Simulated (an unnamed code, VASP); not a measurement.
**SnS2: VASP beside the unnamed code**

Wanted: the spread between two codes on one cell, functional and k mesh.

Method: plane waves, with VASP 6.6.1 beside it; zone-centre phonons at LDA, in the unnamed code.

### 1. Starting point

Symmetry: P-3m1, No. 164, trigonal system. Conventional cell: a = 3.632 Å, b = 3.632 Å, c = 5.696 Å, α = 90.00°, β = 90.00°, γ = 120.00°. Nearest to Sn lie 6 S at 2.56 Å. Nearest to S lie 3 Sn at 2.56 Å. Farther neighbours and most contacts between anions are not listed.

### 2. The unnamed code: zone-centre phonons, LDA

The unnamed code runs on its default PAW (the set named soft_2) files.

Second derivatives magnify differences that forces hide, and they need a tight electronic threshold.

The input, input.yaml:

```yaml
crystal:
  lattice:
    - [3.6315740732, 0.0, 0.0]
    - [-1.8157870366, 3.1450354031, 0.0]
    - [0.0, 0.0, 5.6964194191]
  atoms:
    - { symbol: Sn, position: [0.0, 0.0, 0.0] }
    - { symbol: S, position: [0.6666666667, 0.3333333333, 0.7424666717] }
    - { symbol: S, position: [0.3333333333, 0.6666666667, 0.2575333283] }
hamiltonian:
  xc: lda
  pseudopotentials: { kind: paw }
kpoints:
  mp_grid: { grid: [10, 10, 6] }
scf:
  occupations: { method: gaussian, width: 0.03 }
phonons:
  method: dfpt
  qpoints: [[0, 0, 0]]
```

Run with:

```console
$ dft run input.yaml --threads 4 --pin off --max-ram 9216MiB --backend cpu --events-out ev --progress --plain --runs-dir out
```

Numbers of over 12 decimals in the logs are rounded to 6 here.

The log of the run:

```text
Engine: dft, aarch64-unknown-linux-gnu
Pseudopotentials: kind: paw
Pseudopotential: Sn, paw, valence charge 14, recommended cutoff 420 eV (normal), Sn.paw
Pseudopotential: S, paw, valence charge 6, recommended cutoff 420 eV (normal), S.paw
Functional definition: SPW92
  exchange = slater_x
  correlation = pw_c
Crystal: 3 atoms, lattice volume = 65.061 Å³
Basis set: ecut = 420 eV, 1243 PW (Γ), exchange–correlation on 50×50×80 points (8 copies of the dense FFT grid, shifted against one another)
Bands: 17, of which v1, the nominal top of the filled ones, is band 13 counted from 1 (12 counted from 0)
Symmetry: 12 space group operations
k-points: 172 of 600 (irreducible under 2 space group operations, time reversal used)
Non-local potential: Sn, projectors of the file, l = 0: 2, l = 1: 2, l = 2: 2, l = 3: 2
Non-local potential: S, projectors of the file, l = 0: 2, l = 1: 2, l = 2: 2
PAW form: soft (Blöchl's): semilocal exchange-correlation on the pseudo side does not see the compensation charge
PAW frozen core: Sn, regenerated for the run's functional, and the local potential with it (the file was generated under x = pbe(κ = 0.804, μ = 0.219515), c = pbe(β = 0.066725))
PAW frozen core: S, regenerated for the run's functional, and the local potential with it (the file was generated under x = pbe(κ = 0.804, μ = 0.219515), c = pbe(β = 0.066725))
PAW one-centre angular grid: Sn, 590 points (default); XC on 64 Gauss nodes
PAW one-centre angular grid: S, 110 points (default); XC on 64 Gauss nodes
Initial density: superposition of atomic densities (neutral atoms: chi_scale 0, normalization atom), corrected by the library's trained network
Initial wavefunctions: pseudopotential atomic-orbital guess
Functional: x = slater, c = lda
SCF iter   1: F=—  HF=-7619.814335 eV  |F-HF|=—  |Δ(HF+E_count)|=         —  Δρ=7.67e-3  dr2=3.90e-2  ethr=1.77e-3  ⟨swp⟩=6.3  Hψ=17464  notcnv=0
preconditioner: auto → Resta (q_TF=auto, 2.342 Å⁻¹)  ε∞=3.2  [insulator: Δε(μ)=1.015 eV  Ē_g=15.986 eV  σ=0.030 eV  W_gap=1.00  n_scr=22 (ndim 8)  ℏωp=23.5 eV  f_vac=0.014  D(μ)=0.00/eV (n_scr^D=0)  ε∞_Penn≈3.2]
SCF iter   2: F=—  HF=-7619.802401 eV  |F-HF|=—  |Δ(HF+E_count)|=   1.19e-2  Δρ=3.51e-3  dr2=5.30e-3  ethr=1.50e-4  ⟨swp⟩=2.1  Hψ=5062  notcnv=0
SCF iter   3: F=—  HF=-7619.800793 eV  |F-HF|=—  |Δ(HF+E_count)|=   1.61e-3  Δρ=7.10e-4  dr2=2.57e-4  ethr=2.04e-5  ⟨swp⟩=2.0  Hψ=5635  notcnv=0
SCF iter   4: F=—  HF=-7619.800735 eV  |F-HF|=—  |Δ(HF+E_count)|=   5.82e-5  Δρ=2.03e-4  dr2=2.39e-5  ethr=9.89e-7  ⟨swp⟩=2.1  Hψ=4387  notcnv=0
SCF iter   5: F=—  HF=-7619.800733 eV  |F-HF|=—  |Δ(HF+E_count)|=   1.78e-6  Δρ=3.83e-5  dr2=1.22e-6  ethr=9.17e-8  ⟨swp⟩=2.4  Hψ=5195  notcnv=0
SCF iter   6: F=—  HF=-7619.800735 eV  |F-HF|=—  |Δ(HF+E_count)|=   2.24e-6  Δρ=1.06e-5  dr2=7.90e-8  ethr=4.70e-9  ⟨swp⟩=2.7  Hψ=5032  notcnv=0
SCF iter   7: F=—  HF=-7619.800735 eV  |F-HF|=—  |Δ(HF+E_count)|=   2.31e-9  Δρ=2.42e-6  dr2=3.77e-9  ethr=3.04e-10  ⟨swp⟩=2.0  Hψ=5160  notcnv=0
SCF iter   8: F=—  HF=-7619.800735 eV  |F-HF|=—  |Δ(HF+E_count)|=  5.58e-10  Δρ=3.27e-7  dr2=1.06e-10  ethr=1.45e-11  ⟨swp⟩=2.0  Hψ=5160  notcnv=0
SCF iter   9: F=-7619.800735 eV  HF=-7619.800735 eV  |F-HF|=9.09e-13  |Δ(HF+E_count)|=  1.18e-11  Δρ=8.75e-8  dr2=5.49e-12  ethr=1.00e-12  ⟨swp⟩=6.2  Hψ=13012  notcnv=0
SCF 1 converged in 9 iterations: F = -7619.800735 eV  dr2 = 5.49e-12
  greatest PAW one-centre occupation: 0.994 electrons in one spin orbital (limit 2), on the Sn atom at site 0 (counted from 0), in its partial waves of l = 2
DFPT response loops at Γ: preconditioner auto → Resta (q_TF=auto, 2.342 Å⁻¹)  ε∞=7.5 (no band partly filled); β = 1.00, the filter's whole step (`scf.mixing.beta` (0.50) is not read by the response loops at its default; to damp them type it under 1.00, their step now; it binds the ground state too); Broyden in place of MSR1
SCF converged after 9 iterations
Free energy (F): -7619.800735 eV
Harris-Foulkes:  -7619.800735 eV  (|F-HF|=9.09e-13)
Internal energy: -7619.800735 eV  (E = F + TS)
E sigma→0 (E₀):  -7619.800735 eV
Fermi energy:    7.600136 eV
--- Per-component energies (eV) ---
  E_band       = -110.353520
  E_kinetic    = 403.340099
  E_local      = -1497.097558  (includes V_loc(G=0)·N_el)
  E_nonlocal   = 33.375034
  E_hartree    = 799.025287
  E_xc         = -570.074734
  E_vxc        = -272.727482  (∫ρ·V_xc dr)
  E_paw        = -5138.375595  (= ΣΔE_a)
  E_vpaw       = -375.294143  (= ΣTr[D̂ρ^β])
  E_aug_tail   = 0.000002  (compensation charges beyond the density's cutoff)
  E_ewald      = -1650.724563
  E_core_change = 0.731293  (= ΣΔE_core)
  E_smearing   = -0.000000  (= −TS)
  E_closure    = 0.000000  (closes the sum)
  Σ components = -7619.800735   (vs F -7619.800735, Δ=0.00e0)
--- Band table (eV; the first three rows and the last of 172) ---
  k-point 0: bands = [... 9 lower, 6.2216, 6.4747, 6.4747, 7.0670, 8.6359, 10.3220, 12.2114, 12.2114]
  k-point 1: bands = [... 9 lower, 6.1767, 6.3935, 6.5387, 6.5387, 9.1328, 10.3540, 12.1155, 12.1155]
  k-point 2: bands = [... 9 lower, 6.1178, 6.1178, 6.6371, 6.6371, 9.7472, 10.4125, 11.9358, 11.9358]
  k-point 171: bands = [... 9 lower, 3.6550, 4.1232, 5.3673, 6.2950, 9.1563, 12.4711, 13.3668, 13.5068]
--- Phonons (Γ-DFPT): 4 representative perturbations + reference, on 172 of 600 k-points (Σ response iterations 12) ---
  k mesh reduced under 2 symmetry operations, with k and −k counted as one. Each operation leaves every solved perturbation unchanged. A smaller set is not used because it would not reduce the number of displacements times k-points to solve
  ASR residual: 1.301e-4 → 0.000e0 eV/Å²; symmetrization residual: 6.500e-6 eV/Å²
  ASR residual per site (eV/Å²): 1.30e-4 3.08e-5 3.08e-5
  Γ frequencies (cm⁻¹): 0.00 0.00 0.00 206.42 206.42 212.85 212.85 307.73 336.49
  non-analytic LO–TO correction: not included (Born effective charges unavailable; polar crystals: no LO–TO splitting at Γ)
--- Phonons (arbitrary-q DFPT): 1 explicit q-point ---
  q = [0, 0, 0] (of the zone-centre solve; hermiticity 6.93e-7, symmetrization 1.06e-7): -0.00 0.00 0.00 206.42 206.42 212.85 212.85 307.73 336.49
  sum rule: each row above includes the acoustic sum rule's correction from the zone centre's row sums; it moved no ω² by more than (0.55 cm⁻¹)²
```

Elapsed: 23 s, on 4 threads of Arm Neoverse V1, shared host; peak memory 0.83 GiB; 88 s of CPU time.

### 3. VASP: zone-centre phonons, LDA

The same cell, functional (in two slightly different forms), mesh and smearing now go to VASP, with its own data sets and cutoff.

Lines of VASP's logs that name or quote its potential files are left out.

The input, INCAR:

```
SYSTEM = SnS2
PREC = Accurate
ENCUT = 450
EDIFF = 1E-08
NELM = 100
ISMEAR = 0
SIGMA = 0.03
LREAL = .FALSE.
ALGO = Normal
GGA = CA
NBANDS = 19
LORBIT = 11
LWAVE = .FALSE.
LCHARG = .FALSE.
KPAR = 4
IBRION = 6
NFREE = 2
POTIM = 0.015
NSW = 1
ISIF = 2
```

The input, POSCAR:

```
SnS2
1.0
    3.6315740732      0.0000000000      0.0000000000
   -1.8157870366      3.1450354031      0.0000000000
    0.0000000000      0.0000000000      5.6964194191
Sn S
1 2
Direct
    0.0000000000      0.0000000000      0.0000000000
    0.6666666667      0.3333333333      0.7424666717
    0.3333333333      0.6666666667      0.2575333283
```

The input, KPOINTS:

```
Automatic mesh
0
Gamma
10 10 6
0 0 0
```

The projector-augmented-wave data sets are Sn_d and S (LDA family, release 64).

Run with:

```console
$ mpirun -np 4 vasp_std
```

The log of the run:

```text
[banner, memory and clock lines left out]
running    4 mpi-ranks, on    1 nodes
 distrk:  each k-point on    1 cores,    4 groups
 distr:  one band on    1 cores,    1 groups

 POSCAR found type information on POSCAR SnS
 POSCAR found :  2 types and       3 ions
 LDA part: xc-table for (Slater(with rela. corr.)+CA(PZ))
 , standard interpolation
 POSCAR, INCAR and KPOINTS ok, starting setup
 FFT: planning ... GRIDC
 FFT: planning ... GRID_SOFT
 FFT: planning ... GRID
 WAVECAR not read
 entering main loop
       N       E                     dE             d eps       ncg     rms          rms(c)
DAV:   1     0.198464955712E+03    0.19846E+03   -0.11619E+04  2825   0.149E+03
DAV:   2     0.705486243167E+01   -0.19141E+03   -0.18480E+03  2956   0.392E+02
DAV:   3    -0.148307555349E+02   -0.21886E+02   -0.21428E+02  3447   0.117E+02
DAV:   4    -0.155713431525E+02   -0.74059E+00   -0.73924E+00  3324   0.225E+01
DAV:   5    -0.155921846101E+02   -0.20841E-01   -0.20839E-01  3947   0.387E+00    0.892E+00
DAV:   6    -0.151225397372E+02    0.46964E+00   -0.92680E-01  4171   0.108E+01    0.625E+00
DAV:   7    -0.150778611901E+02    0.44679E-01   -0.26284E-01  3440   0.328E+00    0.180E+00
DAV:   8    -0.150730863886E+02    0.47748E-02   -0.25917E-02  3711   0.157E+00    0.611E-01
DAV:   9    -0.150726744528E+02    0.41194E-03   -0.20366E-03  3126   0.344E-01    0.154E-01
DAV:  10    -0.150726708721E+02    0.35807E-05   -0.33512E-04  3591   0.124E-01    0.689E-02
DAV:  11    -0.150726715276E+02   -0.65553E-06   -0.23762E-05  3045   0.314E-02    0.130E-02
DAV:  12    -0.150726711660E+02    0.36167E-06   -0.20682E-06  3562   0.994E-03    0.975E-03
DAV:  13    -0.150726712893E+02   -0.12335E-06   -0.52421E-07  3568   0.705E-03    0.213E-03
DAV:  14    -0.150726712830E+02    0.63337E-08   -0.58538E-08  3069   0.154E-03
   1 F= -.15072671E+02 E0= -.15072671E+02  d E =-.292462E-24
[... from here on, the cycles between the ionic steps are left out ...]
   2 F= -.15071941E+02 E0= -.15071941E+02  d E =-.282590E-24
   3 F= -.15071941E+02 E0= -.15071941E+02  d E =-.287688E-24
   4 F= -.15070709E+02 E0= -.15070709E+02  d E =-.528273E-24
   5 F= -.15070709E+02 E0= -.15070709E+02  d E =-.527503E-24
   6 F= -.15072189E+02 E0= -.15072189E+02  d E =-.252250E-27
   7 F= -.15072189E+02 E0= -.15072189E+02  d E =-.250686E-27
   8 F= -.15071543E+02 E0= -.15071543E+02  d E =-.242579E-26
 Finite differences progress:
  Degree of freedom:   4/  4
  Displacement:        1/  2
  Total:               7/  8
 bond charge predicted
       N       E                     dE             d eps       ncg     rms          rms(c)
DAV:   1    -0.150683681855E+02    0.31745E-02   -0.91530E-01  2736   0.410E+00    0.452E-01
DAV:   2    -0.150716705434E+02   -0.33024E-02   -0.43179E-02  3214   0.124E+00    0.135E-01
DAV:   3    -0.150716279390E+02    0.42604E-04   -0.15952E-03  3441   0.263E-01    0.775E-02
DAV:   4    -0.150715741706E+02    0.53768E-04   -0.13881E-04  3263   0.668E-02    0.364E-02
DAV:   5    -0.150715618147E+02    0.12356E-04   -0.35397E-05  3373   0.358E-02    0.202E-02
DAV:   6    -0.150715611825E+02    0.63214E-06   -0.87723E-06  3702   0.170E-02    0.152E-02
DAV:   7    -0.150715606498E+02    0.53275E-06   -0.41257E-06  2948   0.116E-02    0.496E-03
DAV:   8    -0.150715606347E+02    0.15058E-07   -0.48275E-07  3106   0.436E-03    0.196E-03
DAV:   9    -0.150715606278E+02    0.69549E-08   -0.21190E-08  3240   0.116E-03
   9 F= -.15071561E+02 E0= -.15071561E+02  d E =-.288548E-21
 Finite differences progress:
  Degree of freedom:   4/  4
  Displacement:        2/  2
  Total:               8/  8
```

Hardware: 4 MPI ranks of AMD EPYC 7R43 (Zen 3), shared host.

(Continued in part 2 of 2.)

[Lines on the potential files, build, host, timing and source positions are cut from VASP's logs without a mark.]

[Logs are printed without paths, hosts, clocks, repeated set-up lines and the standing remarks that a program may print on its own settings, such as how far it seeks lower states.]

[Hosts, paths, dates, database ids (printed as entryN), source tags and the programs' standing remarks are cut or masked in the printed files.]
